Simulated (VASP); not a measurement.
LuSb: equation of state with PBE

LuSb:

```
Lu Sb
1.0
     0.00000    3.03933    3.03933
     3.03933    0.00000    3.03933
     3.03933    3.03933    0.00000
Lu Sb
1 1
Direct
  0.00000 0.00000 0.00000
  0.50000 0.50000 0.50000
```

The cell is a database's computed one.

```json
{
 "Program": "VASP 6.6.1",
 "Task": "equation of state",
 "Functional": "PBE",
 "Potentials or basis": "VASP PAW PBE potentials, release 64 (Lu, Sb)",
 "Cutoff": "520 eV",
 "k mesh": "8 × 8 × 8",
 "Occupations": "fermi-dirac, width 0.05 eV",
 "Spin": "no spin polarisation",
 "Further INCAR settings": "ALGO = Normal; EDIFF = 1e-07; NBANDS = 22"
}
```

| Property | Result |
| --- | --- |
| Equilibrium volume | 28.39 Å³/atom |
| Bulk modulus | 62 GPa |
| Pressure derivative of the bulk modulus | 3.9 |

Energy against volume, from the lowest point:
```
volume (Å³/atom)  energy (meV/atom)
          26.391              30.10
          26.953              14.82
          27.514               5.04
          28.076               0.25
          28.637               0.00
          29.199               3.87
          29.760              11.46
```

All runs of the series together: 7.8 min on 1 thread of AMD EPYC 7R43 64-Core Processor (Zen 3), on a shared host.

The run has no spin-orbit coupling, so splittings on Lu, Sb are missing.
